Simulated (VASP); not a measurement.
# CaC2 (CaC2 (C2/m)) (C2/m) in VASP: a series of runs

Runs on CaC2 (CaC2 (C2/m)). Level: PBEsol. Tasks: single point.

Program: VASP 6.6.1. These are calculated values, not measurements. Logs are shortened: lines on timing, memory, paths and dates and some standing lists are left out, and cuts for length are marked.

## 1. The cell of the first run

Symmetry: C2/m, No. 12, monoclinic system. Conventional cell: a = 7.071 Å, b = 3.778 Å, c = 7.345 Å, α = 90.00°, β = 106.87°, γ = 90.00°. Ca (site symmetry m) has 9 C at 2.54 to 2.89 Å within 3.3 Å. C (site symmetry m) has 1 C at 1.26 Å within 1.7 Å. C (site symmetry m) has 1 C at 1.26 Å within 1.7 Å.

## 2. Single point, PBEsol

The input, INCAR:

```
SYSTEM = CaC2
PREC     = Accurate       ! precision mode
ENCUT    = 520            ! plane-wave cutoff, eV
EDIFF    = 1E-6           ! SCF threshold, eV
ISMEAR   = -1             ! smearing method
SIGMA    = 0.01           ! smearing width, eV
LREAL    = Auto         
LASPH    = .True.         ! aspherical terms in the spheres
NELM     = 100            ! most SCF steps
ALGO     = Normal         ! electronic algorithm
ISIF     = 2              ! what is computed and relaxed
LWAVE    = .False.        ! write WAVECAR
LCHARG   = .False.        ! write CHGCAR
GGA      = PS             ! functional
NBANDS   = 90             ! bands
```

The input, KPOINTS:

```
Automatic mesh
0
Gamma
  1 1 1
  0.25 0.25 0.25
```

The input, POSCAR:

```
CaC2
1.0
   -2.1349124640      3.7776557817      7.0281280604
    4.9358959638      0.0000000000      7.0311903284
    7.0708084278      3.7776557817      0.0030622681
Ca C
8 16
Direct
    0.4770472564      0.2763348048      0.0229527436
    0.4770472564      0.2763348048      0.5229527436
    0.9770472564      0.7763348048      0.0229527436
    0.9770472564      0.7763348048      0.5229527436
    0.0229527436      0.2236651952      0.4770472564
    0.0229527436      0.2236651952      0.9770472564
    0.5229527436      0.7236651952      0.4770472564
    0.5229527436      0.7236651952      0.9770472564
    0.2425643775      0.3228193956      0.2574356225
    0.2425643775      0.3228193956      0.7574356225
    0.7425643775      0.8228193956      0.2574356225
    0.7425643775      0.8228193956      0.7574356225
    0.2574356225      0.1771806044      0.2425643775
    0.2574356225      0.1771806044      0.7425643775
    0.7574356225      0.6771806044      0.2425643775
    0.7574356225      0.6771806044      0.7425643775
    0.3040538456      0.7549288664      0.1959461544
    0.3040538456      0.7549288664      0.6959461544
    0.8040538456      0.2549288664      0.1959461544
    0.8040538456      0.2549288664      0.6959461544
    0.1959461544      0.7450711336      0.3040538456
    0.1959461544      0.7450711336      0.8040538456
    0.6959461544      0.2450711336      0.3040538456
    0.6959461544      0.2450711336      0.8040538456
```

Potentials or basis: VASP PAW PBE potentials, release 64 (Ca_sv, C).

Started as:

```sh
> cat potpaw_PBE.64/Ca_sv/POTCAR potpaw_PBE.64/C/POTCAR > POTCAR
> mpirun -np 1 vasp_std > vasp.out
```

OUTCAR:

```text
SYSTEM = CaC2
   PREC = Accurate
   ENCUT = 520
   EDIFF = 1E-6
   ISMEAR = -1
   LREAL = Auto
   LASPH = .True.
   NELM = 100
   ISIF = 2
   GGA = PS

 ion  position               nearest neighbor table
   1  0.477  0.276  0.023-  24 2.54  11 2.58  10 2.58
   2  0.477  0.276  0.523-  23 2.54  12 2.58   9 2.58
   3  0.977  0.776  0.023-  22 2.54   9 2.58  12 2.58
   4  0.977  0.776  0.523-  21 2.54  10 2.58  11 2.58
   5  0.023  0.224  0.477-  20 2.54  15 2.58  14 2.58
   6  0.023  0.224  0.977-  19 2.54  16 2.58  13 2.58
[... 8 lines left out ...]
  15  0.757  0.677  0.243-  11 1.26   5 2.58   8 2.58
  16  0.757  0.677  0.743-  12 1.26   6 2.58   7 2.58
  17  0.304  0.755  0.196-  21 1.26   8 2.54
  18  0.304  0.755  0.696-  22 1.26   7 2.54
  19  0.804  0.255  0.196-  23 1.26   6 2.54
  20  0.804  0.255  0.696-  24 1.26   5 2.54
  21  0.196  0.745  0.304-  17 1.26   4 2.54
  22  0.196  0.745  0.804-  18 1.26   3 2.54
  23  0.696  0.245  0.304-  19 1.26   2 2.54
  24  0.696  0.245  0.804-  20 1.26   1 2.54

  LATTYP: Found a base centered monoclinic cell.
 ALAT       =    14.1416181818
 B/A-ratio  =     0.5342607519
 C/A-ratio  =     0.6074788360
 COS(beta)  =    -0.5749148738

  Lattice vectors:

 A1 = (  -7.0708084278,   3.7776557817,  -0.0030622680)
 A2 = (  -7.0708084278,  -3.7776557817,  -0.0030622681)
 A3 = (   4.9358959638,   0.0000000000,   7.0311903284)

Analysis of symmetry for initial positions (statically):
=====================================================================
 Subroutine PRICEL returns following result:

  LATTYP: Found a base centered monoclinic cell.
 ALAT       =     7.0708090909
 B/A-ratio  =     0.5342607519
 C/A-ratio  =     1.0388107005
 COS(beta)  =    -0.2902384075

  Lattice vectors:

 A1 = (  -3.5354042139,  -1.8888278909,  -0.0015311341)
 A2 = (  -3.5354042139,   1.8888278908,  -0.0015311340)
 A3 = (   2.1349124640,   0.0000000000,  -7.0281280604)

   4 primitive cells build up your supercell.

 Routine SETGRP: Setting up the symmetry group for a
 base centered monoclinic supercell.

 Subroutine GETGRP returns: Found  4 space group operations
 (whereof  4 operations were pure point group operations)
 out of a pool of  4 trial point group operations.

The static configuration has the point symmetry C_2h.

Analysis of symmetry for dynamics (positions and initial velocities):
=====================================================================
 Subroutine PRICEL returns following result:

  LATTYP: Found a base centered monoclinic cell.
 ALAT       =     7.0708090909
 B/A-ratio  =     0.5342607519
 C/A-ratio  =     1.0388107005
 COS(beta)  =    -0.2902384075

  Lattice vectors:

 A1 = (  -3.5354042139,  -1.8888278909,  -0.0015311341)
 A2 = (  -3.5354042139,   1.8888278908,  -0.0015311340)
 A3 = (   2.1349124640,   0.0000000000,  -7.0281280604)

   4 primitive cells build up your supercell.

 Routine SETGRP: Setting up the symmetry group for a
 base centered monoclinic supercell.

 Subroutine GETGRP returns: Found  4 space group operations
 (whereof  4 operations were pure point group operations)
 out of a pool of  4 trial point group operations.

The dynamic configuration has the point symmetry C_2h.

 Subroutine INISYM returns: Found  4 space group operations
 (whereof  4 operations are pure point group operations),
 and found     4 'primitive' translations

----------------------------------------------------------------------------------------

                                     Primitive cell

  volume of cell :      93.8768

  direct lattice vectors                    reciprocal lattice vectors
    -3.535404214 -1.888827891 -0.001531134    -0.141407941 -0.264714431 -0.042955048
    -3.535404214  1.888827891 -0.001531134    -0.141407941  0.264714431 -0.042955048
     2.134912464  0.000000000 -7.028128060     0.000061614  0.000000000 -0.142266682

  length of vectors
     4.008335827  4.008335827  7.345232145     0.303174985  0.303174985  0.142266695

  position of ions in fractional coordinates (direct lattice)
     0.200712452  0.200712452  0.246617939
     0.799287548  0.799287548  0.753382061
     0.919744982  0.919744982  0.434616227
     0.080255018  0.080255018  0.565383773
     0.549124979  0.549124979  0.941017288
     0.450875021  0.450875021  0.058982712

  ion indices of the primitive-cell ions
   primitive index   ion index
                 1           1
                 2           8
                 3           9
                 4          13
                 5          19
                 6          24

----------------------------------------------------------------------------------------

 KPOINTS: Automatic mesh

Automatic generation of k-mesh.
 Grid dimensions read from file:
 generate k-points for:    1    1    1

 Generating k-lattice:

  Cartesian coordinates                     Fractional coordinates (reciprocal lattice)
    -0.070734777  0.132357215  0.049655817     1.000000000  0.000000000 -0.000000000
     0.070673164 -0.132357215  0.092610865     0.000000000  1.000000000 -0.000000000
     0.070734777  0.132357215 -0.049655817     0.000000000  0.000000000  1.000000000

  Length of vectors
     0.158074480  0.176323285  0.158074480

  Shift w.r.t. Gamma in fractional coordinates (k-lattice)
     0.250000000  0.250000000  0.250000000

 Subroutine IBZKPT returns following result:
 ===========================================

 Found      1 irreducible k-points:

 Following reciprocal coordinates:
            Coordinates               Weight
  0.250000  0.250000  0.250000      4.000000
   k-points           NKPTS =      1   k-points in BZ     NKDIM =      1   number of bands    NBANDS=     90
   number of dos      NEDOS =    301   number of ions     NIONS =     24
   total plane-waves  NPLWV = 245760
   dimension x,y,z NGX =    64 NGY =   64 NGZ =   60
   dimension x,y,z NGXF=   128 NGYF=  128 NGZF=  120
   ions per type =               8  16
   NGX,Y,Z   is equivalent  to a cutoff of  12.88, 12.39, 12.44 a.u.
   NGXF,Y,Z  is equivalent  to a cutoff of  25.76, 24.77, 24.89 a.u.
 SYSTEM =  CaC2
   PREC   = accura    normal or accurate (medium, high low for compatibility)
   ISTART =      0    job   : 0-new  1-cont  2-samecut
   ICHARG =      2    charge: 1-file 2-atom 10-const
   ISPIN  =      1    spin polarized calculation?
   LNONCOLLINEAR =      F non collinear calculations
   LSORBIT =      F    spin-orbit coupling
   LASPH  =      T    aspherical Exc in radial PAW
   ENCUT  =  520.0 eV  38.22 Ry    6.18 a.u.  15.36 15.97 14.91*2*pi/ulx,y,z
   NELM   =    100;   NELMIN=  2; NELMDL= -5     # of ELM steps
   EDIFF  = 0.1E-05   stopping-criterion for ELM
   LREAL  =      T    real-space projection
   EDIFFG = 0.1E-04   stopping-criterion for IOM
   NSW    =      0    number of steps for IOM
   IBRION =     -1    ionic relax: 0-MD 1-quasi-New 2-CG
   NFREE  =      0    steps in history (QN), initial steepest desc. (CG)
   ISIF   =      2    stress and relaxation
   ISYM   =      2    0-nonsym 1-usesym 2-fastsym
   POTIM  = 0.5000    time-step for ionic-motion
   TEBEG  =    0.0;   TEEND  =   0.0 temperature during run
   PSTRESS=    0.0 pullay stress
   NELECT =     144.0000    total number of electrons
   NUPDOWN=      -1.0000    fix difference up-down
   EMIN   =  10.00;   EMAX   =-10.00  energy-range for DOS
   EFERMI =   0.00;   METHOD = LEGACY
   ISMEAR =    -1;   SIGMA  =   0.01  broadening in eV -4-tet -1-fermi 0-gaus
   EFERMI_NEDOS =   21; number of points for ismear=-14 and -15
   IALGO  =     38    algorithm
   IMIX   =      4    mixing-type and parameters
     AMIX     =   0.40;   BMIX     =  1.00
     AMIX_MAG =   1.60;   BMIX_MAG =  1.00
  volume/ion in A,a.u.               =      15.65       105.59
  Fermi-wavevector in a.u.,A,eV,Ry     =   1.189386  2.247614 19.247341  1.414640
  Thomas-Fermi vector in A             =   2.325495
   LORBIT       =      0    0 simple, 1 ext, 2 COOP (PROOUT), +10 PAW based schemes
   GGA     = PS    functional components
   LHFCALC =     F    Hartree Fock is set to
   AEXX    =    0.0000 exact exchange contribution
   IVDW    =     0    specifies the selected vdW correction
   LEPSILON=     F    determine dielectric tensor
   LRPA    =     F    only Hartree local field effects (RPA)
 non-spin polarized calculation
  energy-cutoff  :      520.00
  volume of cell :      375.51
 maximum number of plane-waves:     10112
 NGX is ok and might be reduce to    64
   NGX = 31   NGY = 31   NGZ = 29

 number of electron     143.9999997 magnetization

 Free energy of the ion-electron system (eV)
  ---------------------------------------------------
  ext. energy  EPLUGINS =         0.00000000
  ---------------------------------------------------
  free energy    TOTEN  =      -169.19363848 eV

  energy without entropy =     -169.19363848  energy(sigma->0) =     -169.19363848

 E-fermi :   1.2679     XC(G=0):  -9.6696

 val. band max:        0.9157977907   @ k =   0.2500   0.2500   0.2500
 cond. band min:       3.2005293472   @ k =   0.2500   0.2500   0.2500
 fundamental gap:      2.2847315564
 Fermi energy:         1.2678757470

 k-point     1 :       0.2500    0.2500    0.2500
  band No.  band energies     occupation
      1     -37.1300      2.00000
      2     -37.1230      2.00000
      3     -37.1210      2.00000
      4     -37.1182      2.00000
      5     -37.1180      2.00000
      6     -37.1174      2.00000
[... 76 lines left out ...]
     83       6.3667      0.00000
     84       6.4105      0.00000
 [bands above 84 left out]

------------------------ aborting loop because EDIFF is reached ----------------------------------------

  FORCE on cell =-STRESS in cart. coord.  units (eV):
  Direction    XX          YY          ZZ          XY          YZ          ZX
  --------------------------------------------------------------------------------------
  -------------------------------------------------------------------------------------
  Total        3.6266355      0.8730144      1.2090774      0.0000000      0.0000000     -0.6826961
  in kB       15.4737737      3.7248927      5.1587733      0.0000000      0.0000000     -2.9128608
  external PRESSURE =       8.1191466 kB  Pullay stress =       0.0000000 kB

 VOLUME and BASIS-vectors are now :
 -----------------------------------------------------------------------------
  energy-cutoff  :      520.00
  volume of cell :      375.51
      direct lattice vectors                 reciprocal lattice vectors
    -2.134912464  3.777655782  7.028128060    -0.070734777  0.132357215  0.049655817
     4.935895964  0.000000000  7.031190328     0.070673164 -0.132357215  0.092610865
     7.070808428  3.777655782  0.003062268     0.070734777  0.132357215 -0.049655817

 POSITION                                       TOTAL-FORCE (eV/Angst)
 -----------------------------------------------------------------------------------
      0.50780      1.88883      5.29578         0.103520      0.000000     -0.045950
      4.04320      3.77766      5.29731         0.103520      0.000000     -0.045950
      1.90829      3.77766     12.32544         0.103520      0.000000     -0.045950
      5.44370      5.66648     12.32697         0.103520      0.000000     -0.045950
      4.42810      1.88883      1.73541        -0.103520      0.000000      0.045950
      7.96350      3.77766      1.73694        -0.103520      0.000000      0.045950
[... 16 lines left out ...]
      1.87377      3.77766      6.61527        -0.068221      0.000000     -0.015434
      5.40917      5.66648      6.61680        -0.068221      0.000000     -0.015434
 -----------------------------------------------------------------------------------
    total drift:                                0.000000      0.000000      0.000000

  FREE ENERGIE OF THE ION-ELECTRON SYSTEM (eV)
  ---------------------------------------------------
  free  energy   TOTEN  =      -169.1936384786 eV

  energy  without entropy=     -169.1936384786  energy(sigma->0) =     -169.19363848
```

Run time: 1.9 min. Hardware: 1 thread of Intel Xeon Platinum 8375C at 2.90GHz (Ice Lake), shared host; peak memory 0.52 GiB.

What came out:

| Quantity | Value |
| --- | --- |
| Free energy | -169.1936 eV |
| Pressure | 0.8 GPa |
| Largest force | 0.113 eV/Å |
| Band gap on the k mesh | 2.28 eV |

Forces on the atoms (eV/Å):
```
Ca   0.104  0.000 -0.046
Ca   0.104  0.000 -0.046
Ca   0.104  0.000 -0.046
Ca   0.104  0.000 -0.046
Ca  -0.104  0.000  0.046
Ca  -0.104  0.000  0.046
Ca  -0.104  0.000  0.046
Ca  -0.104  0.000  0.046
C   -0.004  0.000  0.017
C   -0.004  0.000  0.017
C   -0.004  0.000  0.017
C   -0.004  0.000  0.017
C    0.004  0.000 -0.017
C    0.004  0.000 -0.017
C    0.004  0.000 -0.017
C    0.004  0.000 -0.017
C    0.068  0.000  0.015
C    0.068  0.000  0.015
C    0.068  0.000  0.015
C    0.068  0.000  0.015
C   -0.068  0.000 -0.015
C   -0.068  0.000 -0.015
C   -0.068  0.000 -0.015
C   -0.068  0.000 -0.015
```

Caveat: the k points lie up to 1.11 Å⁻¹ apart; the PAW data sets were made with another functional, which shifts forces and pressure a little. Expect the measured gap to be larger: semilocal functionals such as PBEsol lack the derivative discontinuity.

## 3. Single point, PBEsol

The input, INCAR:

```
SYSTEM = CaC2
PREC     = Accurate       ! precision mode
ENCUT    = 520            ! plane-wave cutoff, eV
EDIFF    = 1E-6           ! SCF threshold, eV
ISMEAR   = -1             ! smearing method
SIGMA    = 0.01           ! smearing width, eV
LREAL    = .FALSE.        ! projectors in reciprocal space
LASPH    = .TRUE.         ! aspherical terms in the spheres
NELM     = 60             ! most SCF steps
ALGO     = Normal         ! electronic algorithm
ISIF     = 2              ! what is computed and relaxed
LWAVE    = .FALSE.        ! write WAVECAR
LCHARG   = .TRUE.         ! write CHGCAR
GGA      = PS             ! functional
LELF     = .TRUE.         ! ELF
LVHAR    = .TRUE.       
NBANDS   = 27             ! bands
```

The input, KPOINTS:

```
regular mesh
0
G
  8 8 4
  0 0 0
```

The input, POSCAR:

```
CaC2
1.0
    3.5354042139     -1.8888278909      0.0015311340
    3.5354042139      1.8888278909      0.0015311340
   -2.1349124640      0.0000000000      7.0281280604
Ca C
2 4
Direct
    0.7992875484      0.7992875484      0.7533820612
    0.2007124516      0.2007124516      0.2466179388
    0.0802550181      0.0802550181      0.5653837731
    0.9197449819      0.9197449819      0.4346162269
    0.4508750208      0.4508750208      0.0589827120
    0.5491249792      0.5491249792      0.9410172880
```

Potentials or basis: VASP PAW PBE potentials, release 64 (Ca_sv, C).

Started as:

```sh
> cat potpaw_PBE.64/Ca_sv/POTCAR potpaw_PBE.64/C/POTCAR > POTCAR
> mpirun -np 1 vasp_std > vasp.out
```

It took 3 min on 1 thread of Intel Xeon Platinum 8375C at 2.90GHz (Ice Lake), shared host; peak memory 0.32 GiB.

It converged, with:

```yaml
Free_energy: -42.3985 eV
Pressure: 0.4 GPa
Largest_force: 0.139 eV/Å
Band_gap_on_the_k_mesh: 2.05 eV, indirect (least direct gap 2.58 eV)
```

Forces in eV/Å, atoms in the order of the input:
```
Ca   0.000  0.000  0.000
Ca   0.000  0.000  0.000
C    0.092  0.000  0.100
C   -0.092  0.000 -0.100
C   -0.107  0.000  0.089
C    0.107  0.000 -0.089
```

Stress tensor (GPa, compression positive):
```
 0.51  0.00 -0.03
 0.00  0.16  0.00
-0.03  0.00  0.51
```

Levels at points of the mesh, in eV from the valence-band top:
| k point | band 15 | band 16 | band 17 | band 18 | band 19 | band 20 | band 21 | band 22 |
| --- | --- | --- | --- | --- | --- | --- | --- | --- |
| (0.00, 0.00, 0.00) | -0.89 | -0.77 | -0.52 | -0.31 | 2.96 | 3.89 | 4.79 | 4.90 |
| (0.50, 0.00, 0.00) | -1.25 | -1.17 | -0.52 | -0.30 | 3.05 | 3.57 | 4.83 | 5.89 |
| (0.50, 0.50, 0.00) | -1.26 | -0.87 | -0.63 | -0.17 | 3.98 | 5.32 | 5.41 | 6.15 |
| (0.00, 0.00, 0.50) | -0.92 | -0.62 | -0.28 | -0.26 | 3.51 | 3.86 | 4.70 | 4.74 |
| (0.50, 0.00, 0.50) | -1.22 | -1.01 | -0.66 | -0.53 | 2.05 | 4.25 | 5.69 | 6.43 |
| (0.50, 0.50, 0.50) | -1.22 | -0.91 | -0.18 | -0.08 | 4.45 | 4.96 | 5.48 | 6.24 |

Caveat: the PAW data sets were made with another functional, which shifts forces and pressure a little. A hybrid or GW would open this gap; PBEsol tends to underestimate it.
